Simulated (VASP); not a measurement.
# MgRh (Pm-3m) in VASP: further runs

Runs on MgRh. Level: LDA. Tasks: single point.

All numbers are computed with VASP 6.6.1; they aren't measurements. Logs are shortened: lines on timing, memory, paths and dates and some standing lists are left out, and cuts for length are marked.

## 1. The cell of the first run

Symmetry: Pm-3m, No. 221, cubic system. The conventional cell has a = 3.099 Å, b = 3.099 Å, c = 3.099 Å, α = 90.00°, β = 90.00°, γ = 90.00°. Mg (site symmetry m-3m) has 8 Rh at 2.68 Å and 6 Mg at 3.10 Å within 3.5 Å. Rh (site symmetry m-3m) has 8 Mg at 2.68 Å and 6 Rh at 3.10 Å within 3.5 Å.

## 2. Single point, LDA

The input, INCAR:

```
PREC     = Accurate       # precision mode
ENCUT    = 600            # plane-wave cutoff, eV
EDIFF    = 1E-6           # SCF threshold, eV
ISMEAR   = -1             # smearing method
SIGMA    = 0.25           # smearing width, eV
LREAL    = False          # projectors in reciprocal space
LASPH    = True           # aspherical terms in the spheres
NELM     = 120            # most SCF steps
ALGO     = Normal         # electronic algorithm
ISIF     = 2              # what is computed and relaxed
LWAVE    = False          # write WAVECAR
LCHARG   = True           # write CHGCAR
GGA      = CA             # functional
LELF     = True           # ELF
LVHAR    = True         
NBANDS   = 16             # bands
GGA_COMPAT= False
```

The input, KPOINTS:

```
Automatic mesh
0
Gamma
  10 10 10
```

The input, POSCAR:

```
MgRh
1.0
    3.0992000000      0.0000000000      0.0000000000
    0.0000000000      3.0992000000      0.0000000000
    0.0000000000      0.0000000000      3.0992000000
Mg Rh
1 1
Direct
    0.0000000000      0.0000000000      0.0000000000
    0.5000000000      0.5000000000      0.5000000000
```

Potentials or basis: VASP PAW LDA potentials, release 64 (Mg, Rh_pv).

Started as:

```console
> cat potpaw_LDA.64/Mg/POTCAR potpaw_LDA.64/Rh_pv/POTCAR > POTCAR
> mpirun -np 1 vasp_std > vasp.out
```

OUTCAR:

```text
PREC = Accurate
   ENCUT = 600
   EDIFF = 1E-6
   ISMEAR = -1
   LREAL = False
   LASPH = True
   NELM = 120
   ISIF = 2
   GGA = CA

 ion  position               nearest neighbor table
   1  0.000  0.000  0.000-   2 2.68   2 2.68   2 2.68   2 2.68   2 2.68   2 2.68   2 2.68   2 2.68

   2  0.500  0.500  0.500-   1 2.68   1 2.68   1 2.68   1 2.68   1 2.68   1 2.68   1 2.68   1 2.68

  LATTYP: Found a simple cubic cell.
 ALAT       =     3.0992000000

  Lattice vectors:

 A1 = (   3.0992000000,   0.0000000000,   0.0000000000)
 A2 = (   0.0000000000,   3.0992000000,   0.0000000000)
 A3 = (   0.0000000000,   0.0000000000,   3.0992000000)

Analysis of symmetry for initial positions (statically):
=====================================================================
 Subroutine PRICEL returns:
 Original cell was already a primitive cell.

 Routine SETGRP: Setting up the symmetry group for a
 simple cubic supercell.

 Subroutine GETGRP returns: Found 48 space group operations
 (whereof 48 operations were pure point group operations)
 out of a pool of 48 trial point group operations.

The static configuration has the point symmetry O_h .

Analysis of symmetry for dynamics (positions and initial velocities):
=====================================================================
 Subroutine PRICEL returns:
 Original cell was already a primitive cell.

 Routine SETGRP: Setting up the symmetry group for a
 simple cubic supercell.

 Subroutine GETGRP returns: Found 48 space group operations
 (whereof 48 operations were pure point group operations)
 out of a pool of 48 trial point group operations.

The dynamic configuration has the point symmetry O_h .

 Subroutine INISYM returns: Found 48 space group operations
 (whereof 48 operations are pure point group operations),
 and found     1 'primitive' translations

----------------------------------------------------------------------------------------

                                     Primitive cell

  volume of cell :      29.7679

  direct lattice vectors                    reciprocal lattice vectors
     3.099200000  0.000000000  0.000000000     0.322663913  0.000000000  0.000000000
     0.000000000  3.099200000  0.000000000     0.000000000  0.322663913  0.000000000
     0.000000000  0.000000000  3.099200000     0.000000000  0.000000000  0.322663913
[... 75 lines left out ...]
   PREC   = accura    normal or accurate (medium, high low for compatibility)
   ISTART =      0    job   : 0-new  1-cont  2-samecut
   ICHARG =      2    charge: 1-file 2-atom 10-const
   ISPIN  =      1    spin polarized calculation?
   LNONCOLLINEAR =      F non collinear calculations
   LSORBIT =      F    spin-orbit coupling
   LASPH  =      T    aspherical Exc in radial PAW
   ENCUT  =  600.0 eV  44.10 Ry    6.64 a.u.   6.19  6.19  6.19*2*pi/ulx,y,z
   NELM   =    120;   NELMIN=  2; NELMDL= -5     # of ELM steps
   EDIFF  = 0.1E-05   stopping-criterion for ELM
   LREAL  =      F    real-space projection
   EDIFFG = 0.1E-04   stopping-criterion for IOM
   NSW    =      0    number of steps for IOM
   IBRION =     -1    ionic relax: 0-MD 1-quasi-New 2-CG
   NFREE  =      0    steps in history (QN), initial steepest desc. (CG)
   ISIF   =      2    stress and relaxation
   ISYM   =      2    0-nonsym 1-usesym 2-fastsym
   POTIM  = 0.5000    time-step for ionic-motion
   TEBEG  =    0.0;   TEEND  =   0.0 temperature during run
   PSTRESS=    0.0 pullay stress
   NELECT =      17.0000    total number of electrons
   NUPDOWN=      -1.0000    fix difference up-down
   EMIN   =  10.00;   EMAX   =-10.00  energy-range for DOS
   EFERMI =   0.00;   METHOD = LEGACY
   ISMEAR =    -1;   SIGMA  =   0.25  broadening in eV -4-tet -1-fermi 0-gaus
   EFERMI_NEDOS =   21; number of points for ismear=-14 and -15
   IALGO  =     38    algorithm
   IMIX   =      4    mixing-type and parameters
     AMIX     =   0.40;   BMIX     =  1.00
     AMIX_MAG =   1.60;   BMIX_MAG =  1.00
  volume/ion in A,a.u.               =      14.88       100.44
  Fermi-wavevector in a.u.,A,eV,Ry     =   1.358235  2.566692 25.100054  1.844802
  Thomas-Fermi vector in A             =   2.485085
   LORBIT       =      0    0 simple, 1 ext, 2 COOP (PROOUT), +10 PAW based schemes
   GGA     = CA    functional components
   LHFCALC =     F    Hartree Fock is set to
   AEXX    =    0.0000 exact exchange contribution
   IVDW    =     0    specifies the selected vdW correction
   LEPSILON=     F    determine dielectric tensor
   LRPA    =     F    only Hartree local field effects (RPA)
 non-spin polarized calculation
  energy-cutoff  :      600.00
  volume of cell :       29.77
 maximum number of plane-waves:      1021
 NGX is ok and might be reduce to    28
   NGX = 13   NGY = 13   NGZ = 13

 number of electron      17.0000002 magnetization

 Free energy of the ion-electron system (eV)
  ---------------------------------------------------
  ext. energy  EPLUGINS =         0.00000000
  ---------------------------------------------------
  free energy    TOTEN  =       -11.61764485 eV

  energy without entropy =      -11.32954403  energy(sigma->0) =      -11.47359444

 E-fermi :   6.6442     XC(G=0): -11.9900

 val. band max:        6.5964726838   @ k =   0.4000   0.4000   0.1000
 cond. band min:       6.6679389990   @ k =   0.4000   0.3000   0.2000
 fundamental gap:      0.0714663152
 Fermi energy:         6.6442209494

 k-point     1 :       0.0000    0.0000    0.0000
  band No.  band energies     occupation
      1     -38.5105      2.00000
      2     -38.5105      2.00000
      3     -38.5105      2.00000
      4      -0.4941      2.00000
      5       3.5652      1.99999
      6       3.5652      1.99999
[... 433 lines left out ...]
      3     -38.5136      2.00000
      4       1.2811      2.00000
      5       4.0237      1.99994
      6       4.1354      1.99991
[... 8 lines left out ...]
     15      22.2066      0.00000
     16      23.2918      0.00000

 [... further k-points ...]
[... 5 lines left out ...]
  --------------------------------------------------------------------------------------
  -------------------------------------------------------------------------------------
  Total       -1.0626228     -1.0626228     -1.0626228      0.0000000      0.0000000     -0.0000000
  in kB      -57.1927394    -57.1927394    -57.1927394      0.0000000      0.0000000     -0.0000000
  external PRESSURE =     -57.1927394 kB  Pullay stress =       0.0000000 kB

 VOLUME and BASIS-vectors are now :
 -----------------------------------------------------------------------------
  energy-cutoff  :      600.00
  volume of cell :       29.77
      direct lattice vectors                 reciprocal lattice vectors
     3.099200000  0.000000000  0.000000000     0.322663913  0.000000000  0.000000000
     0.000000000  3.099200000  0.000000000     0.000000000  0.322663913  0.000000000
     0.000000000  0.000000000  3.099200000     0.000000000  0.000000000  0.322663913

 POSITION                                       TOTAL-FORCE (eV/Angst)
 -----------------------------------------------------------------------------------
      0.00000      0.00000      0.00000         0.000000      0.000000      0.000000
      1.54960      1.54960      1.54960         0.000000      0.000000      0.000000
 -----------------------------------------------------------------------------------
    total drift:                                0.000000      0.000000      0.000000

  FREE ENERGIE OF THE ION-ELECTRON SYSTEM (eV)
  ---------------------------------------------------
  free  energy   TOTEN  =       -11.6176448496 eV

  energy  without entropy=      -11.3295440307  energy(sigma->0) =      -11.47359444
```

It took 35 s on 1 thread of Intel Xeon Platinum 8259CL at 2.50GHz (Skylake/Cascade Lake), shared host; peak memory 0.16 GiB.

What came out:

* Free energy: -11.6176 eV
* Pressure: -5.7 GPa
* Band gap on the k mesh: zero (an odd number of electrons rules out a gap without spin polarisation)

Caveat: the cell stands under tension; so wide a smearing shifts energies and pressures.

## 3. Single point, LDA

The input, INCAR:

```
  ALGO = Normal
  EDIFF = 1E-6
  ENCUT = 600
  GGA = CA
  GGA_COMPAT = F
  ISIF = 2
  ISMEAR = -1
  LASPH = T
  LCHARG = T
  LELF = T
  LREAL = F
  LVHAR = T
  LWAVE = F
  NBANDS = 16
  NELM = 120
  PREC = Accurate
  SIGMA = 0.15
```

The input, KPOINTS:

```
k-points
0
Gamma
  10 10 10
```

POSCAR is that of step 2.

Potentials or basis: VASP PAW LDA potentials, release 64 (Mg, Rh_pv).

Started as:

```console
> cat potpaw_LDA.64/Mg/POTCAR potpaw_LDA.64/Rh_pv/POTCAR > POTCAR
> mpirun -np 1 vasp_std > vasp.out
```

OUTCAR:

```text
EDIFF = 1E-6
   ENCUT = 600
   GGA = CA
   ISIF = 2
   ISMEAR = -1
   LASPH = T
   LREAL = F
   NELM = 120
   PREC = Accurate

 ion  position               nearest neighbor table
   1  0.000  0.000  0.000-   2 2.68   2 2.68   2 2.68   2 2.68   2 2.68   2 2.68   2 2.68   2 2.68

   2  0.500  0.500  0.500-   1 2.68   1 2.68   1 2.68   1 2.68   1 2.68   1 2.68   1 2.68   1 2.68

  LATTYP: Found a simple cubic cell.
 ALAT       =     3.0992000000

  Lattice vectors:
[... 192 lines left out ...]
      5       3.5765      2.00000
      6       3.5765      2.00000
[... 433 lines left out ...]
      3     -38.4856      2.00000
      4       1.2818      2.00000
      5       4.0358      2.00000
      6       4.1450      2.00000
[... 8 lines left out ...]
     15      22.2066      0.00000
     16      23.2940      0.00000

 [... further k-points ...]
[... 5 lines left out ...]
  --------------------------------------------------------------------------------------
  -------------------------------------------------------------------------------------
  Total       -1.1753421     -1.1753421     -1.1753421      0.0000000     -0.0000000     -0.0000000
  in kB      -63.2595438    -63.2595438    -63.2595438      0.0000000     -0.0000000     -0.0000000
  external PRESSURE =     -63.2595438 kB  Pullay stress =       0.0000000 kB

 VOLUME and BASIS-vectors are now :
 -----------------------------------------------------------------------------
  energy-cutoff  :      600.00
  volume of cell :       29.77
      direct lattice vectors                 reciprocal lattice vectors
     3.099200000  0.000000000  0.000000000     0.322663913  0.000000000  0.000000000
     0.000000000  3.099200000  0.000000000     0.000000000  0.322663913  0.000000000
     0.000000000  0.000000000  3.099200000     0.000000000  0.000000000  0.322663913

 POSITION                                       TOTAL-FORCE (eV/Angst)
 -----------------------------------------------------------------------------------
      0.00000      0.00000      0.00000         0.000000      0.000000      0.000000
      1.54960      1.54960      1.54960         0.000000      0.000000      0.000000
 -----------------------------------------------------------------------------------
    total drift:                                0.000000      0.000000      0.000000

  FREE ENERGIE OF THE ION-ELECTRON SYSTEM (eV)
  ---------------------------------------------------
  free  energy   TOTEN  =       -11.5238216341 eV

  energy  without entropy=      -11.4161852428  energy(sigma->0) =      -11.47000344
```

It took 33 s on 1 thread of Intel Xeon Platinum 8259CL at 2.50GHz (Skylake/Cascade Lake), shared host; peak memory 0.16 GiB.

What came out:

```
Free energy            : -11.5238 eV
Pressure               : -6.3 GPa
Band gap on the k mesh : zero (an odd number of electrons rules out a gap without spin polarisation)
```

Caveat: the cell stands under tension.

## 4. Single point, LDA

The input, INCAR:

```
PREC = Accurate
ENCUT = 600
EDIFF = 1E-6
ISMEAR = -1
SIGMA = 0.1
LREAL = False
LASPH = True
NELM = 120
ALGO = Normal
ISIF = 2
LWAVE = False
LCHARG = True
GGA = CA
LELF = True
LVHAR = True
NBANDS = 16
GGA_COMPAT = False
```

The input, KPOINTS:

```
Automatic mesh
0
Gamma
  10 10 10
```

POSCAR is that of step 3.

Started as:

```console
> cat potpaw_LDA.64/Mg/POTCAR potpaw_LDA.64/Rh_pv/POTCAR > POTCAR
> mpirun -np 1 vasp_std > vasp.out
```

Wall time 32 s (1 thread of Intel Xeon Platinum 8259CL at 2.50GHz (Skylake/Cascade Lake), shared host); peak memory 0.16 GiB.

Results (log left out):

- Free energy: -11.4937 eV
- Pressure: -6.5 GPa
- Band gap on the k mesh: zero (an odd number of electrons rules out a gap without spin polarisation)

Levels at points of the mesh, in eV from the Fermi level:
```tsv
k point	band 6	band 7	band 8	band 9	band 10	band 11	band 12	band 13
(0.00, 0.00, 0.00)	-2.94	-0.22	-0.22	-0.22	8.23	8.23	8.23	11.48
(0.50, 0.00, 0.00)	-2.45	-1.27	-1.27	-0.08	1.65	9.27	11.66	11.66
(0.50, 0.50, 0.00)	-1.11	-1.11	0.63	0.68	0.68	4.49	7.32	14.32
(0.50, 0.50, 0.50)	-3.13	0.69	0.69	4.55	4.55	4.55	7.34	9.15
```

Caveat: the cell stands under tension.

## 5. Single point, LDA

The input, INCAR:

```
PREC     = Accurate       # precision mode
ENCUT    = 600            # plane-wave cutoff, eV
EDIFF    = 1E-6           # SCF threshold, eV
ISMEAR   = -1             # smearing method
SIGMA    = 0.05           # smearing width, eV
LREAL    = False          # projectors in reciprocal space
LASPH    = True           # aspherical terms in the spheres
NELM     = 120            # most SCF steps
ALGO     = Normal         # electronic algorithm
ISIF     = 2              # what is computed and relaxed
LWAVE    = False          # write WAVECAR
LCHARG   = False          # write CHGCAR
NBANDS   = 16             # bands
GGA_COMPAT= False
```

The input, KPOINTS:

```
regular mesh
0
Gamma
  10 10 10
```

POSCAR is that of step 4.

Started as:

```console
> cat potpaw_LDA.64/Mg/POTCAR potpaw_LDA.64/Rh_pv/POTCAR > POTCAR
> mpirun -np 1 vasp_std > vasp.out
```

Run time: 31 s. Hardware: 1 thread of Intel Xeon Platinum 8259CL at 2.50GHz (Skylake/Cascade Lake), shared host; peak memory 0.16 GiB.

The run converged. Its results:

| Item | Value |
| --- | --- |
| Free energy | -11.4756 eV |
| Pressure | -6.7 GPa |
| Band gap on the k mesh | zero (an odd number of electrons rules out a gap without spin polarisation) |

Levels at points of the mesh, in eV from the Fermi level:
```csv
k point,band 7,band 8,band 9,band 10,band 11,band 12
"(0.00, 0.00, 0.00)",-0.20,-0.20,-0.20,8.25,8.25,8.25
"(0.50, 0.00, 0.00)",-1.24,-1.24,-0.05,1.67,9.28,11.68
"(0.50, 0.50, 0.00)",-1.08,0.65,0.70,0.70,4.51,7.34
"(0.50, 0.50, 0.50)",0.71,0.71,4.56,4.56,4.56,7.35
```

Caveat: the cell stands under tension.

## 6. Single point, LDA

The input, INCAR:

```
SYSTEM = MgRh
ALGO = Normal
EDIFF = 1E-6
ENCUT = 600
GGA = CA
GGA_COMPAT = .FALSE.
ISIF = 2
ISMEAR = -1
LASPH = .TRUE.
LCHARG = .FALSE.
LREAL = .FALSE.
LWAVE = .FALSE.
NBANDS = 16
NELM = 120
PREC = Accurate
SIGMA = 0.025
```

The input, KPOINTS:

```
k-points
0
G
  10 10 10
  0 0 0
```

POSCAR is that of step 5.

Potentials or basis: VASP PAW LDA potentials, release 64 (Mg, Rh_pv).

Started as:

```console
> cat potpaw_LDA.64/Mg/POTCAR potpaw_LDA.64/Rh_pv/POTCAR > POTCAR
> mpirun -np 1 vasp_std > vasp.out
```

Wall time 32 s (1 thread of Intel Xeon Platinum 8259CL at 2.50GHz (Skylake/Cascade Lake), shared host); peak memory 0.16 GiB.

It converged, with:

```
Free energy            : -11.4717 eV
Pressure               : -6.7 GPa
Band gap on the k mesh : zero (an odd number of electrons rules out a gap without spin polarisation)
```

Levels at points of the mesh, in eV from the Fermi level:
```
           k point  band 6  band 7  band 8  band 9  band 10  band 11  band 12  band 13
(0.00, 0.00, 0.00)   -2.93   -0.19   -0.19   -0.19     8.25     8.25     8.25    11.50
(0.50, 0.00, 0.00)   -2.43   -1.24   -1.24   -0.05     1.67     9.28    11.68    11.68
(0.50, 0.50, 0.00)   -1.08   -1.08    0.65    0.70     0.70     4.51     7.34    14.33
(0.50, 0.50, 0.50)   -3.11    0.71    0.71    4.56     4.56     4.56     7.35     9.17
```

Caveat: the cell stands under tension.

## 7. Summary

```csv
smearing,gap on the mesh (eV),pressure (GPa)
fermi-dirac 0.25 eV,none,-5.7
fermi-dirac 0.15 eV,none,-6.3
fermi-dirac 0.1 eV,none,-6.5
fermi-dirac 0.05 eV,none,-6.7
fermi-dirac 0.025 eV,none,-6.7
```

Alike in all rows: task single point; level LDA; potentials or basis VASP PAW LDA potentials, release 64 (Mg, Rh_pv); no spin polarisation; cell as given; k mesh 10 × 10 × 10; cutoff (eV) 600.

Caveats: the cell stands under tension; so wide a smearing shifts energies and pressures (at least some runs).

Absolute energies hang on the potentials; compare differences alone.

The gap in the log of VASP goes by the Fermi energy; the results here count the filled bands.